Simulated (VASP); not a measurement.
# Be3Fe (Pm-3m) in VASP: further runs

Be3Fe is run at these levels: PBEsol+D3(BJ); tasks: single point.

Program: VASP 6.6.1. These are calculated values, not measurements. Logs are shortened: lines on timing, memory, paths and dates and some standing lists are left out, and cuts for length are marked.

## (1) The cell of the first run

It takes space group Pm-3m (No. 221, cubic). Conventional cell: a = 3.239 Å, b = 3.239 Å, c = 3.239 Å, α = 90.00°, β = 90.00°, γ = 90.00°. Be (site symmetry 4/mmm) has 8 Be at 2.29 Å and 4 Fe at 2.29 Å within 3.0 Å. Fe (site symmetry m-3m) has 12 Be at 2.29 Å within 3.0 Å.

## (2) Single point, PBEsol+D3(BJ), collinear spin, zero start

Contents of INCAR:

```
SYSTEM = Be3Fe
PREC = Accurate ; ENCUT = 520
EDIFF = 1E-7 ; ISMEAR = -1
SIGMA = 0.1 ; LREAL = .False.
LASPH = .True. ; NELM = 150
ALGO = Normal ; ISIF = 2
LWAVE = .False. ; LCHARG = .False.
ISPIN = 2 ; MAGMOM = 0 0 0 0
LORBIT = 11 ; NUPDOWN = 0.0
LMAXMIX = 4 ; GGA = PS
IVDW = 12 ; NBANDS = 19
```

Contents of KPOINTS:

```
regular mesh
0
Gamma
  8 8 8
  0 0 0
```

Contents of POSCAR:

```
Be3Fe
1.0
    3.2390011100      0.0000000000      0.0000000000
    0.0000000000      3.2390011100      0.0000000000
    0.0000000000      0.0000000000      3.2390011100
Be Fe
3 1
Direct
    0.0000000000      0.5000000000      0.5000000000
    0.5000000000      0.0000000000      0.5000000000
    0.5000000000      0.5000000000      0.0000000000
    0.0000000000      0.0000000000      0.0000000000
```

Potentials or basis: VASP PAW PBE potentials, release 64 (Be, Fe).

On the command line:

```sh
$ cat potpaw_PBE.64/Be/POTCAR potpaw_PBE.64/Fe/POTCAR > POTCAR
$ mpirun -np 1 vasp_std > vasp.out
```

OUTCAR:

```text
SYSTEM = Be3Fe
   PREC = Accurate
   ENCUT = 520
   EDIFF = 1E-7
   ISMEAR = -1
   LREAL = .False.
   LASPH = .True.
   NELM = 150
   ISIF = 2
   ISPIN = 2
   LORBIT = 11
   NUPDOWN = 0.0
   GGA = PS
   IVDW = 12
 IVDW          = 12

 ion  position               nearest neighbor table
   1  0.000  0.500  0.500-   2 2.29   3 2.29   4 2.29   3 2.29   4 2.29   2 2.29   4 2.29   4 2.29
                             2 2.29   3 2.29   3 2.29   2 2.29
   2  0.500  0.000  0.500-   1 2.29   3 2.29   4 2.29   3 2.29   4 2.29   1 2.29   3 2.29   3 2.29
                             1 2.29   4 2.29   4 2.29   1 2.29
   3  0.500  0.500  0.000-   1 2.29   2 2.29   4 2.29   1 2.29   2 2.29   2 2.29   4 2.29   2 2.29
                             1 2.29   4 2.29   1 2.29   4 2.29
   4  0.000  0.000  0.000-   1 2.29   2 2.29   3 2.29   1 2.29   2 2.29   1 2.29   3 2.29   1 2.29
                             2 2.29   3 2.29   2 2.29   3 2.29

  LATTYP: Found a simple cubic cell.
 ALAT       =     3.2390011100

  Lattice vectors:

 A1 = (   3.2390011100,   0.0000000000,   0.0000000000)
 A2 = (   0.0000000000,   3.2390011100,   0.0000000000)
 A3 = (   0.0000000000,   0.0000000000,   3.2390011100)

Analysis of symmetry for initial positions (statically):
=====================================================================
 Subroutine PRICEL returns:
 Original cell was already a primitive cell.

 Routine SETGRP: Setting up the symmetry group for a
 simple cubic supercell.

 Subroutine GETGRP returns: Found 48 space group operations
 (whereof 48 operations were pure point group operations)
 out of a pool of 48 trial point group operations.

The static configuration has the point symmetry O_h .

Analysis of symmetry for dynamics (positions and initial velocities):
=====================================================================
 Subroutine PRICEL returns:
 Original cell was already a primitive cell.

 Routine SETGRP: Setting up the symmetry group for a
 simple cubic supercell.

 Subroutine GETGRP returns: Found 48 space group operations
 (whereof 48 operations were pure point group operations)
 out of a pool of 48 trial point group operations.

The dynamic configuration has the point symmetry O_h .

Analysis of structural, dynamic, and magnetic symmetry:
=====================================================================
 Subroutine PRICEL returns:
 Original cell was already a primitive cell.

 Routine SETGRP: Setting up the symmetry group for a
 simple cubic supercell.

 Subroutine GETGRP returns: Found 48 space group operations
 (whereof 48 operations were pure point group operations)
 out of a pool of 48 trial point group operations.

The overall configuration has the point symmetry O_h .

 Subroutine INISYM returns: Found 48 space group operations
 (whereof 48 operations are pure point group operations),
 and found     1 'primitive' translations

----------------------------------------------------------------------------------------

                                     Primitive cell

  volume of cell :      33.9808

  direct lattice vectors                    reciprocal lattice vectors
     3.239001110  0.000000000  0.000000000     0.308737159  0.000000000  0.000000000
     0.000000000  3.239001110  0.000000000     0.000000000  0.308737159  0.000000000
     0.000000000  0.000000000  3.239001110     0.000000000  0.000000000  0.308737159

  length of vectors
     3.239001110  3.239001110  3.239001110     0.308737159  0.308737159  0.308737159

  position of ions in fractional coordinates (direct lattice)
     0.000000000  0.500000000  0.500000000
     0.500000000  0.000000000  0.500000000
     0.500000000  0.500000000  0.000000000
     0.000000000  0.000000000  0.000000000

  ion indices of the primitive-cell ions
   primitive index   ion index
                 1           1
                 2           2
                 3           3
                 4           4

----------------------------------------------------------------------------------------

 KPOINTS: regular mesh

Automatic generation of k-mesh.
 Grid dimensions read from file:
 generate k-points for:    8    8    8

 Generating k-lattice:

  Cartesian coordinates                     Fractional coordinates (reciprocal lattice)
     0.038592145  0.000000000  0.000000000     0.125000000  0.000000000  0.000000000
     0.000000000  0.038592145  0.000000000     0.000000000  0.125000000  0.000000000
     0.000000000  0.000000000  0.038592145     0.000000000  0.000000000  0.125000000

  Length of vectors
     0.038592145  0.038592145  0.038592145

  Shift w.r.t. Gamma in fractional coordinates (k-lattice)
     0.000000000  0.000000000  0.000000000

 Subroutine IBZKPT returns following result:
 ===========================================

 Found     35 irreducible k-points:

 Following reciprocal coordinates:
            Coordinates               Weight
  0.000000  0.000000  0.000000      1.000000
  0.125000  0.000000  0.000000      6.000000
  0.250000  0.000000  0.000000      6.000000
  0.375000  0.000000  0.000000      6.000000
  0.500000  0.000000  0.000000      3.000000
  0.125000  0.125000  0.000000     12.000000
[... 16 lines left out ...]
  0.375000  0.375000  0.125000     24.000000
  0.500000  0.375000  0.125000     24.000000
 [... further k-points ...]
   k-points           NKPTS =     35   k-points in BZ     NKDIM =     35   number of bands    NBANDS=     19
   number of dos      NEDOS =    301   number of ions     NIONS =      4
   total plane-waves  NPLWV =  13824
   dimension x,y,z NGX =    24 NGY =   24 NGZ =   24
   dimension x,y,z NGXF=    48 NGYF=   48 NGZF=   48
   ions per type =               3   1
   NGX,Y,Z   is equivalent  to a cutoff of  12.32, 12.32, 12.32 a.u.
   NGXF,Y,Z  is equivalent  to a cutoff of  24.64, 24.64, 24.64 a.u.
 SYSTEM =  Be3Fe
   PREC   = accura    normal or accurate (medium, high low for compatibility)
   ISTART =      0    job   : 0-new  1-cont  2-samecut
   ICHARG =      2    charge: 1-file 2-atom 10-const
   ISPIN  =      2    spin polarized calculation?
   LNONCOLLINEAR =      F non collinear calculations
   LSORBIT =      F    spin-orbit coupling
   LASPH  =      T    aspherical Exc in radial PAW
   ENCUT  =  520.0 eV  38.22 Ry    6.18 a.u.   6.02  6.02  6.02*2*pi/ulx,y,z
   NELM   =    150;   NELMIN=  2; NELMDL= -5     # of ELM steps
   EDIFF  = 0.1E-06   stopping-criterion for ELM
   LREAL  =      F    real-space projection
   EDIFFG = 0.1E-05   stopping-criterion for IOM
   NSW    =      0    number of steps for IOM
   IBRION =     -1    ionic relax: 0-MD 1-quasi-New 2-CG
   NFREE  =      0    steps in history (QN), initial steepest desc. (CG)
   ISIF   =      2    stress and relaxation
   ISYM   =      2    0-nonsym 1-usesym 2-fastsym
   POTIM  = 0.5000    time-step for ionic-motion
   TEBEG  =    0.0;   TEEND  =   0.0 temperature during run
   PSTRESS=    0.0 pullay stress
   NELECT =      14.0000    total number of electrons
   NUPDOWN=       0.0000    fix difference up-down
   EMIN   =  10.00;   EMAX   =-10.00  energy-range for DOS
   EFERMI =   0.00;   METHOD = LEGACY
   ISMEAR =    -1;   SIGMA  =   0.10  broadening in eV -4-tet -1-fermi 0-gaus
   EFERMI_NEDOS =   21; number of points for ismear=-14 and -15
   IALGO  =     38    algorithm
   IMIX   =      4    mixing-type and parameters
     AMIX     =   0.40;   BMIX     =  1.00
     AMIX_MAG =   1.60;   BMIX_MAG =  1.00
  volume/ion in A,a.u.               =       8.50        57.33
  Fermi-wavevector in a.u.,A,eV,Ry     =   1.218166  2.302000 20.190066  1.483928
  Thomas-Fermi vector in A             =   2.353462
   LORBIT       =     11    0 simple, 1 ext, 2 COOP (PROOUT), +10 PAW based schemes
   GGA     = PS    functional components
   LHFCALC =     F    Hartree Fock is set to
   AEXX    =    0.0000 exact exchange contribution
   IVDW    =    12    specifies the selected vdW correction
   LEPSILON=     F    determine dielectric tensor
   LRPA    =     F    only Hartree local field effects (RPA)
 spin polarized calculation
  energy-cutoff  :      520.00
  volume of cell :       33.98
 maximum number of plane-waves:       932
   NGX = 13   NGY = 13   NGZ = 13

 number of electron      14.0000001 magnetization       0.0000000

 number of electron      14.0000001 magnetization      -0.0000000

 Free energy of the ion-electron system (eV)
  ---------------------------------------------------
  ext. energy  EPLUGINS =         0.00000000
  ---------------------------------------------------
  free energy    TOTEN  =       -21.64140859 eV

  energy without entropy =      -21.54277217  energy(sigma->0) =      -21.59209038

 E-fermi :   6.4472     XC(G=0): -11.5881

 val. band max:        6.3910878070   @ k =   0.1250   0.1250   0.0000
 cond. band min:       6.4688270786   @ k =   0.5000   0.5000   0.3750
 fundamental gap:      0.0777392717
 Fermi energy:         6.4471791131

 spin component 1

 k-point     1 :       0.0000    0.0000    0.0000
  band No.  band energies     occupation
      1      -3.7603      1.00000
      2       3.9273      1.00000
      3       3.9273      1.00000
      4       5.6818      0.99953
      5       5.6818      0.99953
      6       5.6818      0.99953
[... 11 lines left out ...]
     18      19.9784      0.00000
     19      24.2529      0.00000

 k-point     2 :       0.1250    0.0000    0.0000
  band No.  band energies     occupation
      1      -3.5750      1.00000
      2       3.4891      1.00000
      3       3.9079      1.00000
      4       5.0394      1.00000
      5       5.0394      1.00000
      6       5.6104      0.99977
[... 476 lines left out ...]
 k-point    24 :       0.5000    0.3750    0.1250
  band No.  band energies     occupation
      1       0.1823      1.00000
      2       0.8430      1.00000
      3       2.8502      1.00000
      4       3.0719      1.00000
      5       4.4428      1.00000
      6       4.6281      1.00000
[... 11 lines left out ...]
     18      22.5746      0.00000
     19      24.1720      0.00000

 [... further k-points ...]

 spin component 2

 k-point     1 :       0.0000    0.0000    0.0000
  band No.  band energies     occupation
      1      -3.7603      1.00000
      2       3.9273      1.00000
      3       3.9273      1.00000
      4       5.6818      0.99953
      5       5.6818      0.99953
      6       5.6818      0.99953
[... 11 lines left out ...]
     18      19.9784      0.00000
     19      24.2529      0.00000

 k-point     2 :       0.1250    0.0000    0.0000
  band No.  band energies     occupation
      1      -3.5750      1.00000
      2       3.4891      1.00000
      3       3.9079      1.00000
      4       5.0394      1.00000
      5       5.0394      1.00000
      6       5.6104      0.99977
[... 476 lines left out ...]
 k-point    24 :       0.5000    0.3750    0.1250
  band No.  band energies     occupation
      1       0.1823      1.00000
      2       0.8430      1.00000
      3       2.8502      1.00000
      4       3.0719      1.00000
      5       4.4428      1.00000
      6       4.6281      1.00000
[... 11 lines left out ...]
     18      22.5746      0.00000
     19      24.1720      0.00000

 [... further k-points ...]

------------------------ aborting loop because EDIFF is reached ----------------------------------------

 Edisp (eV)   -1.17584

 E8    (eV) :    -0.6994

  FORCE on cell =-STRESS in cart. coord.  units (eV):
  Direction    XX          YY          ZZ          XY          YZ          ZX
  --------------------------------------------------------------------------------------
  -------------------------------------------------------------------------------------
  Total      -2.39986    -2.39986    -2.39986    -0.00000    -0.00000     0.00000
  in kB    -113.15234  -113.15234  -113.15234    -0.00000    -0.00000     0.00000
  external pressure =     -113.15 kB  Pullay stress =        0.00 kB

 VOLUME and BASIS-vectors are now :
 -----------------------------------------------------------------------------
  energy-cutoff  :      520.00
  volume of cell :       33.98
      direct lattice vectors                 reciprocal lattice vectors
     3.239001110  0.000000000  0.000000000     0.308737159  0.000000000  0.000000000
     0.000000000  3.239001110  0.000000000     0.000000000  0.308737159  0.000000000
     0.000000000  0.000000000  3.239001110     0.000000000  0.000000000  0.308737159

 POSITION                                       TOTAL-FORCE (eV/Angst)
 -----------------------------------------------------------------------------------
      0.00000      1.61950      1.61950         0.000000      0.000000      0.000000
      1.61950      0.00000      1.61950         0.000000      0.000000      0.000000
      1.61950      1.61950      0.00000         0.000000      0.000000      0.000000
      0.00000      0.00000      0.00000         0.000000      0.000000      0.000000
 -----------------------------------------------------------------------------------
    total drift:                               -0.000000      0.000000      0.000000

  FREE ENERGIE OF THE ION-ELECTRON SYSTEM (eV)
  ---------------------------------------------------
  free  energy   TOTEN  =       -22.8172495598 eV

  energy  without entropy=      -22.7186131451  energy(sigma->0) =      -22.76793135

 total charge

# of ion       s       p       d       tot
------------------------------------------
    1        0.445   0.729   0.000   1.174
    2        0.445   0.729   0.000   1.174
    3        0.445   0.729   0.000   1.174
    4        0.456   0.568   6.518   7.543
--------------------------------------------------
tot          1.790   2.756   6.518  11.064

 magnetization (x)

# of ion       s       p       d       tot
------------------------------------------
    1        0.000   0.000   0.000   0.000
    2        0.000   0.000   0.000   0.000
    3        0.000   0.000   0.000   0.000
    4       -0.000  -0.000   0.000   0.000
--------------------------------------------------
tot          0.000   0.000   0.000   0.000
```

It used 71 s of CPU time on 1 thread of AMD EPYC 7R13 Processor (Zen 3), with other jobs on the host.

What came out:

```
Free energy                                           : -22.8172 eV
Pressure                                              : -11.3 GPa
Net moment                                            : 0.00 μB per cell
Valence electrons inside the program's atomic spheres : Be 1.17; Fe 7.54
Dispersion energy per atom                            : -0.294 eV
```

Caveat: the cell stands under tension; the PAW data sets were made with another functional, which shifts forces and pressure a little; the total moment is fixed, so each spin has its own Fermi level.

(Continued in part 2 of 2.)
